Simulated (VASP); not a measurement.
# Settings for SnTe: energy along a vibration (SMASS = -2)

SnTe, Fm-3m (no. 225), atoms displaced along the mode, 2 atoms in the cell. PBEsol, energy along a line of displacements; PAW potentials Te, Sn (PBE set). VASP 6.6.1.

Wanted: harmonic frequency within 1 %.

Space group without the displacement: Fm-3m (no. 225); Mode: optical mode at Gamma along x.

POSCAR:
```
SnTe
1.0
    0.0000000000      3.1508500000      3.1508500000
    3.1508500000      0.0000000000      3.1508500000
    3.1508500000      3.1508500000      0.0000000000
Te Sn
1 1
Direct
    0.5061183952      0.4938816048      0.4938816048
   -0.0065765919      0.0065765919      0.0065765919

    0.0096390727   0.0000000000   0.0000000000
   -0.0103609273   0.0000000000   0.0000000000
```

The series start from k mesh: 4 × 4 × 4; Cutoff (eV): 260; Step along the mode (Å): 0.02; Extrapolation between steps (IWAVPR): 11. Each series keeps the choices made before it, and each single choice may use up half of a tolerance.

## k mesh

| k mesh | Harmonic frequency (THz) | Time (s) |
|---|---|---|
| 2 × 2 × 2 | -6.095 | 14 |
| 3 × 3 × 3 | -1.747 | 15 |
| 4 × 4 × 4 | -2.961 | 21 |
| 5 × 5 × 5 | -0.9439 | 26 |
| 7 × 7 × 7 (reference) | 0.7518 | 46 |

Chosen: 7 × 7 × 7; the next looser run already misses, so convergence isn't shown beyond this value.

## Cutoff (eV)

| Cutoff (eV) | Harmonic frequency (THz) | Time (s) |
|---|---|---|
| 140 | 0.8039 | 24 |
| 170 | 0.7829 | 30 |
| 200 | 0.7694 | 37 |
| 230 | 0.7543 | 37 |
| 260 | 0.7518 | 46 |
| 300 (reference) | 0.7418 | 91 |

Chosen: 300; the next looser run already misses, so convergence isn't shown beyond this value.

## Step along the mode (Å)

| Step along the mode (Å) | Harmonic frequency (THz) | Time (s) |
|---|---|---|
| 0.08 | 0.9439 | 96 |
| 0.04 | 0.7632 | 92 |
| 0.02 | 0.7418 | 91 |
| 0.01 (reference) | 0.739 | 88 |

Chosen: 0.02, the loosest value from which every tighter one stays within half of the tolerance.

## Extrapolation between steps (IWAVPR)

| Extrapolation between steps (IWAVPR) | Harmonic frequency (THz) | Time (s) |
|---|---|---|
| 11 | 0.7418 | 91 |
| 12 | 0.7418 | 74 |
| 0 | 0.7418 | 113 |

Chosen: 11; no other choice that stays within half of the tolerance saves 30 % of the time.

## All choices together

| Input | Harmonic frequency (THz) | Time (s) |
|---|---|---|
| defaults on a coarse mesh (naive) | -1.723 | 2.1 |
| chosen settings | 0.7418 | 91 |
| reference settings throughout | 0.739 | 88 |

The chosen settings stay within the tolerance of the reference run, but the reference itself isn't shown to be converged in: k mesh, Cutoff (eV).

## The input

INCAR:
```
SYSTEM = SnTe
GGA = PS
PREC = Accurate
ENCUT = 300
EDIFF = 1E-7
ALGO = Normal
LREAL = .FALSE.
LASPH = .TRUE.
ISMEAR = 0
SIGMA = 0.03
ISYM = 0
LWAVE = .FALSE.
LCHARG = .FALSE.
IBRION = 0
SMASS = -2
POTIM = 1
NSW = 9
NELMIN = 4
IWAVPR = 11
KPAR = 2
```

KPOINTS:
```
Automatic mesh
0
Gamma
  7 7 7
  0 0 0
```

Commands:
```
cat potpaw_PBE.64/Te/POTCAR potpaw_PBE.64/Sn/POTCAR > POTCAR
mpirun -np 2 vasp_std > vasp.out
```

The chosen input took VASP 6.6.1 91 s on 2 cores (Intel Xeon Platinum 8375C @ 2.90GHz (Ice Lake)), a shared host.
